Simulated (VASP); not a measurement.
# YbRh (Pm-3m) in VASP: notebook, part 2 of 2

VASP 6.6.1. The steps go on from the part before.

## Step 3: Single point, r2SCAN

This run uses another cell than the first one, of 19.59 Å³/atom.

POSCAR

```
YbRh
1.0
    3.3964974824      0.0000000000      0.0000000000
    0.0000000000      3.3964974824      0.0000000000
    0.0000000000      0.0000000000      3.3964974824
Yb Rh
1 1
Direct
    0.5000000000      0.5000000000      0.5000000000
    0.0000000000      0.0000000000      0.0000000000
```

INCAR.step1

```
ALGO = Normal ; EDIFF = 1E-4
ENCUT = 520 ; GGA = PE
ISMEAR = -1 ; LASPH = T
LCHARG = F ; LREAL = F
LWAVE = T ; NBANDS = 26
NELM = 80 ; PREC = Accurate
SIGMA = 0.1
```

INCAR.step2

```
ALGO = Normal ; EDIFF = 1E-6
ENCUT = 520 ; ISIF = 2
ISMEAR = -1 ; ISTART = 1
LASPH = T ; LCHARG = T
LELF = T ; LMIXTAU = T
LREAL = F ; LVHAR = T
LWAVE = F ; METAGGA = R2SCAN
NBANDS = 26 ; NELM = 80
PREC = Accurate ; SIGMA = 0.1
```

KPOINTS

```
k-points
0
Gamma
  7 7 7
```

Potentials or basis: VASP PAW PBE potentials, release 64 (Yb, Rh_pv).

Run with:

```console
$ cat potpaw_PBE.64/Yb/POTCAR potpaw_PBE.64/Rh_pv/POTCAR > POTCAR
$ cp INCAR.step1 INCAR
$ mpirun -np 1 vasp_std > vasp.out
$ cp INCAR.step2 INCAR
$ mpirun -np 1 vasp_std > vasp.out
```

OUTCAR:

```text
EDIFF = 1E-6
   ENCUT = 520
   ISIF = 2
   ISMEAR = -1
   ISTART = 1
   LASPH = T
   LREAL = F
   METAGGA = R2SCAN
   NELM = 80
   PREC = Accurate

 ion  position               nearest neighbor table
   1  0.500  0.500  0.500-   2 2.94   2 2.94   2 2.94   2 2.94   2 2.94   2 2.94   2 2.94   2 2.94

   2  0.000  0.000  0.000-   1 2.94   1 2.94   1 2.94   1 2.94   1 2.94   1 2.94   1 2.94   1 2.94

  LATTYP: Found a simple cubic cell.
 ALAT       =     3.3964974824

  Lattice vectors:

 A1 = (   3.3964974824,   0.0000000000,   0.0000000000)
 A2 = (   0.0000000000,   3.3964974824,   0.0000000000)
 A3 = (   0.0000000000,   0.0000000000,   3.3964974824)

Analysis of symmetry for initial positions (statically):
=====================================================================
 Subroutine PRICEL returns:
 Original cell was already a primitive cell.

 Routine SETGRP: Setting up the symmetry group for a
 simple cubic supercell.

 Subroutine GETGRP returns: Found 48 space group operations
 (whereof 48 operations were pure point group operations)
 out of a pool of 48 trial point group operations.

The static configuration has the point symmetry O_h .

Analysis of symmetry for dynamics (positions and initial velocities):
=====================================================================
 Subroutine PRICEL returns:
 Original cell was already a primitive cell.

 Routine SETGRP: Setting up the symmetry group for a
 simple cubic supercell.

 Subroutine GETGRP returns: Found 48 space group operations
 (whereof 48 operations were pure point group operations)
 out of a pool of 48 trial point group operations.

The dynamic configuration has the point symmetry O_h .

 Subroutine INISYM returns: Found 48 space group operations
 (whereof 48 operations are pure point group operations),
 and found     1 'primitive' translations

----------------------------------------------------------------------------------------

[... 103 lines left out ...]
   EFERMI_NEDOS =   21; number of points for ismear=-14 and -15
   IALGO  =     38    algorithm
   IMIX   =      4    mixing-type and parameters
     AMIX     =   0.40;   BMIX     =  1.00
     AMIX_MAG =   1.60;   BMIX_MAG =  1.00
  volume/ion in A,a.u.               =      19.59       132.21
  Fermi-wavevector in a.u.,A,eV,Ry     =   1.634551  3.088853 36.351448  2.671756
  Thomas-Fermi vector in A             =   2.726171
   LORBIT       =      0    0 simple, 1 ext, 2 COOP (PROOUT), +10 PAW based schemes
   METAGGA = R2SCAN    functional components
   LHFCALC =     F    Hartree Fock is set to
   AEXX    =    0.0000 exact exchange contribution
   IVDW    =     0    specifies the selected vdW correction
   LEPSILON=     F    determine dielectric tensor
   LRPA    =     F    only Hartree local field effects (RPA)
 non-spin polarized calculation
  energy-cutoff  :      520.00
  volume of cell :       39.18
 maximum number of plane-waves:      1066
 NGX is ok and might be reduce to    28
   NGX = 13   NGY = 13   NGZ = 13

 number of electron      39.0000000 magnetization

 Free energy of the ion-electron system (eV)
  ---------------------------------------------------
  ext. energy  EPLUGINS =         0.00000000
  ---------------------------------------------------
  free energy    TOTEN  =       -61.04902458 eV

  energy without entropy =      -60.85634934  energy(sigma->0) =      -60.95268696

 E-fermi :   5.1254     XC(G=0): -13.0614

 val. band max:        5.0550676199   @ k =   0.4286   0.0000   0.0000
 cond. band min:       5.1378494185   @ k =   0.4286   0.2857   0.1429
 fundamental gap:      0.0827817986
 Fermi energy:         5.1253624018

 k-point     1 :       0.0000    0.0000    0.0000
  band No.  band energies     occupation
      1     -47.6770      2.00000
      2     -41.7112      2.00000
      3     -41.7112      2.00000
      4     -41.7112      2.00000
      5     -19.1089      2.00000
      6     -19.1089      2.00000
[... 569 lines left out ...]
     25      13.4805      0.00000
     26      14.2649      0.00000

------------------------ aborting loop because EDIFF is reached ----------------------------------------

  FORCE on cell =-STRESS in cart. coord.  units (eV):
  Direction    XX          YY          ZZ          XY          YZ          ZX
  --------------------------------------------------------------------------------------
  -------------------------------------------------------------------------------------
  Total       -0.6974489     -0.6974489     -0.6974489      0.0000000      0.0000000      0.0000000
  in kB      -28.5186587    -28.5186587    -28.5186587      0.0000000      0.0000000      0.0000000
  external PRESSURE =     -28.5186587 kB  Pullay stress =       0.0000000 kB

 VOLUME and BASIS-vectors are now :
 -----------------------------------------------------------------------------
  energy-cutoff  :      520.00
  volume of cell :       39.18
      direct lattice vectors                 reciprocal lattice vectors
     3.396497482  0.000000000  0.000000000     0.294420945  0.000000000  0.000000000
     0.000000000  3.396497482  0.000000000     0.000000000  0.294420945  0.000000000
     0.000000000  0.000000000  3.396497482     0.000000000  0.000000000  0.294420945

 POSITION                                       TOTAL-FORCE (eV/Angst)
 -----------------------------------------------------------------------------------
      1.69825      1.69825      1.69825         0.000000      0.000000      0.000000
      0.00000      0.00000      0.00000         0.000000      0.000000      0.000000
 -----------------------------------------------------------------------------------
    total drift:                                0.000000      0.000000      0.000000

  FREE ENERGIE OF THE ION-ELECTRON SYSTEM (eV)
  ---------------------------------------------------
  free  energy   TOTEN  =       -61.0490245801 eV

  energy  without entropy=      -60.8563493385  energy(sigma->0) =      -60.95268696
```

Run time: 2.4 min. Hardware: 1 thread of AMD EPYC 7R43 (Zen 3), shared host; peak memory 0.16 GiB.

Results:

```
Free energy            : -61.0490 eV
Pressure               : -2.9 GPa
Band gap on the k mesh : zero (an odd number of electrons rules out a gap without spin polarisation)
```

Caveat: the PAW data sets were made with another functional, which shifts forces and pressure a little; spin-orbit coupling is left out, which moves the levels of the heavy elements.
